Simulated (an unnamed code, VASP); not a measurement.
**Cu2O (Cuprite): VASP beside the unnamed code**

Aim: how closely do two programs agree when they are given the same cell, functional and k mesh? The structure shown comes from an earlier run, which isn't shown and may have moved the atoms alone.

Program: the unnamed code. Level of theory: plane waves, with VASP 6.6.1 beside it; PBEsol. Results are calculated unless marked as measured.

## 1. The structure

The structure is cubic, space group Pn-3m (No. 224). Conventional cell: a = 4.248 Å, b = 4.248 Å, c = 4.248 Å, α = 90.00°, β = 90.00°, γ = 90.00°. Nearest to Cu lie 2 O at 1.84 Å. O has 4 Cu at 1.84 Å nearest. Farther neighbours and most contacts between anions are not listed.

## 2. The unnamed code: elastic constants, PBEsol, pair 1

The unnamed code runs on its default PAW (the set named soft_2) files.

Elastic constants are differences of stresses under small strains, so they test the stress and the mesh.

File input.yaml:

```yaml
crystal:
  lattice:
    - [4.2483944761, 0.0, 0.0]
    - [0.0, 4.2483944761, 0.0]
    - [0.0, 0.0, 4.2483944761]
  atoms:
    - { symbol: Cu, position: [0.25, 0.25, 0.25] }
    - { symbol: Cu, position: [0.25, 0.75, 0.75] }
    - { symbol: Cu, position: [0.75, 0.75, 0.25] }
    - { symbol: Cu, position: [0.75, 0.25, 0.75] }
    - { symbol: O, position: [0.0, 0.0, 0.0] }
    - { symbol: O, position: [0.5, 0.5, 0.5] }
kpoints:
  mp_grid: { grid: [2, 2, 2] }
hamiltonian:
  xc: pbesol
scf:
  occupations: { method: gaussian, width: 0.02 }
output:
  forces: true
  stress: true
  eigenvalues: true
elastic:
  mode: relaxed_ion
  stencil: two_point
```

Launch:

```sh
> dft run input.yaml --threads 4 --pin off --max-ram 16384MiB --backend cpu --events-out ev --progress --plain --runs-dir out
```

Numbers of over 12 decimals in the logs are rounded to 6 here.

The log of the run:

```text
Engine: dft, aarch64-unknown-linux-gnu
Pseudopotentials: kind: paw
Pseudopotential: Cu, paw, valence charge 19, recommended cutoff 420 eV (normal), Cu.paw
Pseudopotential: O, paw, valence charge 6, recommended cutoff 420 eV (normal), O.paw
Functional definition: PBEsol
  exchange = pbesol_x
  correlation = pbesol_c
Crystal: 6 atoms, lattice volume = 76.679 Å³
Basis set: ecut = 420 eV, 1503 PW (Γ), exchange–correlation on 60×60×60 points (8 copies of the dense FFT grid, shifted against one another)
Bands: 53, of which v1, the nominal top of the filled ones, is band 44 counted from 1 (43 counted from 0)
Symmetry: 48 space group operations
Space group: Pn-3m (ITA 224), of the structure as read, at distance tolerance 4.2e-5 Å
k-points: 4 of 8
Non-local potential: Cu, projectors of the file, l = 0: 3, l = 1: 2, l = 2: 3, l = 3: 1
Non-local potential: O, projectors of the file, l = 0: 2, l = 1: 2, l = 2: 1
PAW form: soft (Blöchl's): semilocal exchange-correlation on the pseudo side does not see the compensation charge
PAW frozen core: Cu, regenerated for the run's functional, and the local potential with it (the file was generated under x = pbe(κ = 0.804, μ = 0.219515), c = pbe(β = 0.066725))
PAW frozen core: O, regenerated for the run's functional, and the local potential with it (the file was generated under x = pbe(κ = 0.804, μ = 0.219515), c = pbe(β = 0.066725))
PAW one-centre angular grid: Cu, 590 points (default); XC on 64 Gauss nodes
PAW one-centre angular grid: O, 110 points (default); XC on 64 Gauss nodes
Initial density: superposition of atomic densities (neutral atoms: chi_scale 0, normalization atom), corrected by the library's trained network
Initial wavefunctions: pseudopotential atomic-orbital guess
Functional: x = pbesol(κ = 0.804, μ = 0.123457), c = pbesol(β = 0.046)
SCF iter   1: F=—  HF=-27473.537766 eV  |F-HF|=—  |Δ(HF+E_count)|=         —  Δρ=1.39e-2  dr2=8.04e-2  ethr=1.77e-3  ⟨swp⟩=7.5  Hψ=786  notcnv=0
preconditioner: auto → Resta (q_TF=auto, 2.792 Å⁻¹)  ε∞=11.2  [insulator: Δε(μ)=0.511 eV  Ē_g=9.921 eV  σ=0.020 eV  W_gap=1.00  n_scr=26 (ndim 8)  ℏωp=31.7 eV  f_vac=0.020  D(μ)=0.00/eV (n_scr^D=0)  ε∞_Penn≈11.2]
SCF iter   2: F=—  HF=-27473.525147 eV  |F-HF|=—  |Δ(HF+E_count)|=   1.26e-2  Δρ=7.00e-3  dr2=2.11e-2  ethr=9.14e-5  ⟨swp⟩=2.0  Hψ=377  notcnv=0  defer=14
SCF iter   3: F=—  HF=-27473.517463 eV  |F-HF|=—  |Δ(HF+E_count)|=   7.68e-3  Δρ=2.54e-3  dr2=2.42e-3  ethr=2.40e-5  ⟨swp⟩=2.0  Hψ=359  notcnv=0  defer=14
SCF iter   4: F=—  HF=-27473.517110 eV  |F-HF|=—  |Δ(HF+E_count)|=   3.53e-4  Δρ=8.44e-4  dr2=2.79e-4  ethr=2.75e-6  ⟨swp⟩=2.8  Hψ=295  notcnv=0  defer=14
SCF iter   5: F=—  HF=-27473.517089 eV  |F-HF|=—  |Δ(HF+E_count)|=   2.06e-5  Δρ=2.00e-4  dr2=2.69e-5  ethr=3.17e-7  ⟨swp⟩=2.2  Hψ=284  notcnv=0  defer=14
SCF iter   6: F=—  HF=-27473.516957 eV  |F-HF|=—  |Δ(HF+E_count)|=   1.32e-4  Δρ=4.33e-5  dr2=1.76e-6  ethr=3.06e-8  ⟨swp⟩=2.0  Hψ=271  notcnv=0  defer=14
SCF iter   7: F=—  HF=-27473.516995 eV  |F-HF|=—  |Δ(HF+E_count)|=   3.78e-5  Δρ=3.63e-5  dr2=6.04e-7  ethr=2.00e-9  ⟨swp⟩=2.0  Hψ=279  notcnv=0  defer=14
SCF iter   8: F=—  HF=-27473.516995 eV  |F-HF|=—  |Δ(HF+E_count)|=   1.83e-7  Δρ=3.87e-6  dr2=1.21e-8  ethr=6.86e-10  ⟨swp⟩=2.2  Hψ=316  notcnv=0  defer=14
SCF iter   9: F=—  HF=-27473.516995 eV  |F-HF|=—  |Δ(HF+E_count)|=   1.14e-9  Δρ=9.12e-7  dr2=7.22e-10  ethr=1.37e-11  ⟨swp⟩=2.5  Hψ=321  notcnv=0  defer=14
SCF iter  10: F=—  HF=-27473.516995 eV  |F-HF|=—  |Δ(HF+E_count)|=  9.09e-11  Δρ=3.00e-7  dr2=6.10e-11  ethr=8.21e-13 (applied; sched 1.00e-12)  ⟨swp⟩=2.8  Hψ=308  notcnv=0  defer=14
[...]
SCF 1 converged in 13 iterations: F = -27473.516995 eV  dr2 = 4.50e-15
  greatest PAW one-centre occupation: 1.000 electrons in one spin orbital (limit 2), on the Cu atom at site 2 (counted from 0), in its partial waves of l = 0
Crystal: 6 atoms, lattice volume = 76.525 Å³
Symmetry: 16 space group operations
k-points: 6 of 8
Initial density: handed on by an earlier stage of this run
Initial wavefunctions: those handed on with the density
[...]
SCF 9 converged in 13 iterations: F = -27473.516988 eV  dr2 = 4.55e-14
relax step   2: F+E_penalty+E_count = -27473.51698832 eV  Δ(F+E_penalty+E_count) = -5.859e-5 eV  max|allowed force component| = 3.733e-7 eV/Å  Δτ_max = 0.0019 Å  (13 SCF iters, accepted)
[...]
SCF iter   1: F=—  HF=-27473.517097 eV  |F-HF|=—  |Δ(HF+E_count)|=         —  Δρ=9.38e-7  dr2=2.91e-10  ethr=1.00e-12  ⟨swp⟩=2.0  Hψ=1226  notcnv=0
SCF iter   2: F=—  HF=-27473.516988 eV  |F-HF|=—  |Δ(HF+E_count)|=   1.09e-4  Δρ=7.92e-7  dr2=3.16e-10  ethr=3.31e-13 (applied; sched 1.00e-12)  ⟨swp⟩=3.0  Hψ=613  notcnv=0
SCF iter   3: F=—  HF=-27473.516988 eV  |F-HF|=—  |Δ(HF+E_count)|=  5.46e-11  Δρ=4.02e-7  dr2=6.56e-11  ethr=3.60e-13 (applied; sched 1.00e-12)  ⟨swp⟩=1.8  Hψ=342  notcnv=0
SCF iter   4: F=—  HF=-27473.516988 eV  |F-HF|=—  |Δ(HF+E_count)|=  1.82e-11  Δρ=2.85e-7  dr2=3.16e-11  ethr=7.46e-14 (applied; sched 1.00e-12)  ⟨swp⟩=1.0  Hψ=318  notcnv=0
SCF iter   5: F=—  HF=-27473.516988 eV  |F-HF|=—  |Δ(HF+E_count)|=  3.64e-12  Δρ=1.93e-7  dr2=1.25e-11  ethr=3.59e-14 (applied; sched 1.00e-12)  ⟨swp⟩=1.2  Hψ=321  notcnv=0
SCF iter   6: F=—  HF=-27473.516988 eV  |F-HF|=—  |Δ(HF+E_count)|=  3.64e-12  Δρ=1.38e-7  dr2=6.35e-12  ethr=1.42e-14 (applied; sched 1.00e-12)  ⟨swp⟩=1.0  Hψ=318  notcnv=0
SCF iter   7: F=—  HF=-27473.516988 eV  |F-HF|=—  |Δ(HF+E_count)|=  3.64e-12  Δρ=9.77e-8  dr2=3.18e-12  ethr=7.21e-15 (applied; sched 1.00e-12)  ⟨swp⟩=1.0  Hψ=318  notcnv=0
SCF iter   8: F=—  HF=-27473.516988 eV  |F-HF|=—  |Δ(HF+E_count)|=    0.00e0  Δρ=5.61e-8  dr2=1.04e-12  ethr=3.61e-15 (applied; sched 1.00e-12)  ⟨swp⟩=1.5  Hψ=325  notcnv=0
SCF iter   9: F=—  HF=-27473.516988 eV  |F-HF|=—  |Δ(HF+E_count)|=  7.28e-12  Δρ=3.37e-8  dr2=3.71e-13  ethr=1.18e-15 (applied; sched 1.00e-12)  ⟨swp⟩=1.5  Hψ=324  notcnv=0
SCF iter  10: F=-27473.516988 eV  HF=-27473.516988 eV  |F-HF|=7.28e-12  |Δ(HF+E_count)|=  7.28e-12  Δρ=5.94e-9  dr2=1.71e-14  ethr=1.00e-12  ⟨swp⟩=2.0  Hψ=1061  notcnv=0
SCF 10 converged in 10 iterations: F = -27473.516988 eV  dr2 = 1.71e-14
SCF converged after 13 iterations
Free energy (F): -27473.516995 eV
Harris-Foulkes:  -27473.516995 eV  (|F-HF|=0.00e0)
Internal energy: -27473.516995 eV  (E = F + TS)
E sigma→0 (E₀):  -27473.516995 eV
Fermi energy:    11.308374 eV
--- Per-component energies (eV) ---
  E_band       = -1823.551216
  E_kinetic    = 1545.235410
  E_local      = -19684.038450  (includes V_loc(G=0)·N_el)
  E_nonlocal   = 1685.499353
  E_hartree    = 8581.699983
  E_xc         = -494.074062
  E_vxc        = -638.362831  (∫ρ·V_xc dr)
  E_paw        = -6825.016809  (= ΣΔE_a)
  E_vpaw       = -1895.290577  (= ΣTr[D̂ρ^β])
  E_aug_tail   = 0.005911  (compensation charges beyond the density's cutoff)
  E_ewald      = -12283.723716
  E_core_change = 0.895385  (= ΣΔE_core)
  E_smearing   = -0.000000  (= −TS)
  E_closure    = 0.000000  (closes the sum)
  Σ components = -27473.516995   (vs F -27473.516995, Δ=0.00e0)
--- Forces (eV/Å), atoms counted from 1 ---
  atom   1  Cu    -0.00000000     0.00000000     0.00000000
  atom   2  Cu    -0.00000000    -0.00000000    -0.00000000
  atom   3  Cu    -0.00000000     0.00000000     0.00000000
  atom   4  Cu    -0.00000000     0.00000000     0.00000000
  atom   5  O      0.00000000     0.00000000    -0.00000000
  atom   6  O      0.00000000     0.00000000     0.00000000
  max |Σ_I F_I| component: 2.59e-27 eV/Å
--- Stress (GPa, compression-positive) ---
       -0.022737       0.000000       0.000000
        0.000000      -0.022737       0.000000
        0.000000       0.000000      -0.022737
  P = ⅓ Tr σ = -0.0227 GPa (-0.227 kbar)
--- Band table (eV) ---
  k-point 0: bands = [... 40 lower, 9.4399, 11.0485, 11.0485, 11.0485, 11.5674, 12.0867, 12.0867, 18.9333, ... 5 higher]
  k-point 1: bands = [... 40 lower, 9.8448, 9.8448, 10.6411, 10.6411, 13.2907, 13.2907, 15.1319, 15.1319, ... 5 higher]
  k-point 2: bands = [... 40 lower, 9.8299, 9.8299, 10.3723, 10.3723, 12.8555, 12.8555, 14.8634, 14.8634, ... 5 higher]
  k-point 3: bands = [... 40 lower, 10.0398, 10.4574, 10.4574, 10.4574, 13.3558, 13.3558, 13.3558, 15.9011, ... 5 higher]
--- Elastic constants: 2 strain directions × 2 members + reference (group order 48) ---
  dense FFT box of the reference and of every strained cell: 30×30×30
  strains applied: 11, 23; error gains: componentwise 1.00 (the most a stress slope's error grows in a printed constant), spectral 1.73 (1 for all six strains in a standard setting)
  C = ∂σ_k/∂η_j (tension-positive GPa; Voigt order 11 22 33 23 13 12):
       142.498    121.065    121.065     -0.000     -0.000     -0.000
       121.065    142.498    121.065     -0.000     -0.000     -0.000
       121.065    121.065    142.498     -0.000     -0.000     -0.000
        -0.000     -0.000     -0.000      5.028      0.000      0.000
         0.000      0.000     -0.000      0.000      5.028      0.000
        -0.000     -0.000     -0.000      0.000      0.000      5.028
  reference stress σ⁰ (GPa):      0.023      0.023      0.023     -0.000     -0.000     -0.000
  C* (energy form; C + prestress term) asymmetry max|C*_kj − C*_jk| = 9.948e-14 GPa — a small one proves nothing (zero by symmetry where the batch's group is 432, −43m or m−3m); a large one is finite-difference/SCF noise where every solve meets its electron count
  moduli (Voigt/Reuss/Hill, GPa): K = 128.21/128.21/128.21   G = 7.30/6.38/6.84   E = 20.17   ν = 0.474
  mechanically stable: yes (min eigenvalue of sym C = 5.03 GPa)
  strain η (Voigt 11):  stress-route row diagonal C_11 = 142.50 GPa, energy-path curvature d²(F+E_count+ΔE)/dδ²/Ω₀ = 145.43 GPa
         δ    σ_11 (GPa)             F (eV)   n_scf  n_hpsi   n_pw
    -2.000e-3      -0.2620      -27473.5168530      10    5817   1503   relax 0 steps, max|allowed force component| 1.24e-27 eV/Å
     2.000e-3       0.3080      -27473.5168061       9    5869   1510   relax 0 steps, max|allowed force component| 3.94e-27 eV/Å
  strain η (Voigt 23):  stress-route row diagonal C_44 = 5.03 GPa, energy-path curvature d²(F+E_count+ΔE)/dδ²/Ω₀ = 5.71 GPa
         δ    σ_23 (GPa)             F (eV)   n_scf  n_hpsi   n_pw
    -2.000e-3      -0.0101      -27473.5169883      10    5261   1510   relax 3 steps, max|allowed force component| 9.99e-7 eV/Å
     2.000e-3       0.0101      -27473.5169883      10    5264   1510   relax 2 steps, max|allowed force component| 3.73e-7 eV/Å
```

Wall time 6.3 s (4 threads of Arm Neoverse V1, shared host); peak memory 0.38 GiB.

(Continued in part 2 of 3.)

[Lines on the potential files, build, host, timing and source positions are cut from VASP's logs without a mark.]

[Logs are printed without paths, hosts, clocks, repeated set-up lines and the standing remarks that a program may print on its own settings, such as how far it seeks lower states.]

[Hosts, paths, dates, database ids (printed as entryN), source tags and the programs' standing remarks are cut or masked in the printed files.]

[VASP runs that did not converge can be left out without a line of their own.]
